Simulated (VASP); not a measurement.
A run of VASP 6.6.1:

File INCAR:

```
SYSTEM = In3Ge
PREC = Accurate ; ENCUT = 520
EDIFF = 1E-6 ; ISMEAR = 0
SIGMA = 0.1 ; LREAL = .False.
LASPH = .True. ; NELM = 100
ALGO = Fast ; ISIF = 2
LWAVE = .False. ; LCHARG = .True.
GGA = PE ; LELF = .True.
LVHAR = .True. ; NBANDS = 34
```

The input KPOINTS:

```
Automatic mesh
0
Gamma
  10 10 10
  0 0 0
```

Contents of POSCAR:

```
In3Ge
1.0
    0.0000000000      3.8614365134      3.8614365134
    3.8614365134      0.0000000000      3.8614365134
    3.8614365134      3.8614365134      0.0000000000
In Ge
3 1
Direct
    0.2500000000      0.2500000000      0.2500000000
    0.7500000000      0.7500000000      0.7500000000
    0.5000000000      0.5000000000      0.5000000000
    0.0000000000      0.0000000000      0.0000000000
```

Potentials or basis: VASP PAW PBE potentials, release 64 (In_d, Ge_d).

Command:

```sh
$ cat potpaw_PBE.64/In_d/POTCAR potpaw_PBE.64/Ge_d/POTCAR > POTCAR
$ mpirun -np 1 vasp_std > vasp.out
```

Hardware: 1 thread of Intel(R) Xeon(R) Platinum 8488C (Sapphire Rapids), with other jobs on the host.

Q: How long does it take, and how much memory?

A: Run time: 5.7 min on 1 thread of Intel(R) Xeon(R) Platinum 8488C (Sapphire Rapids), with other jobs on the host, peak memory 0.35 GiB. Counts: scf iterations 18, k points 47.
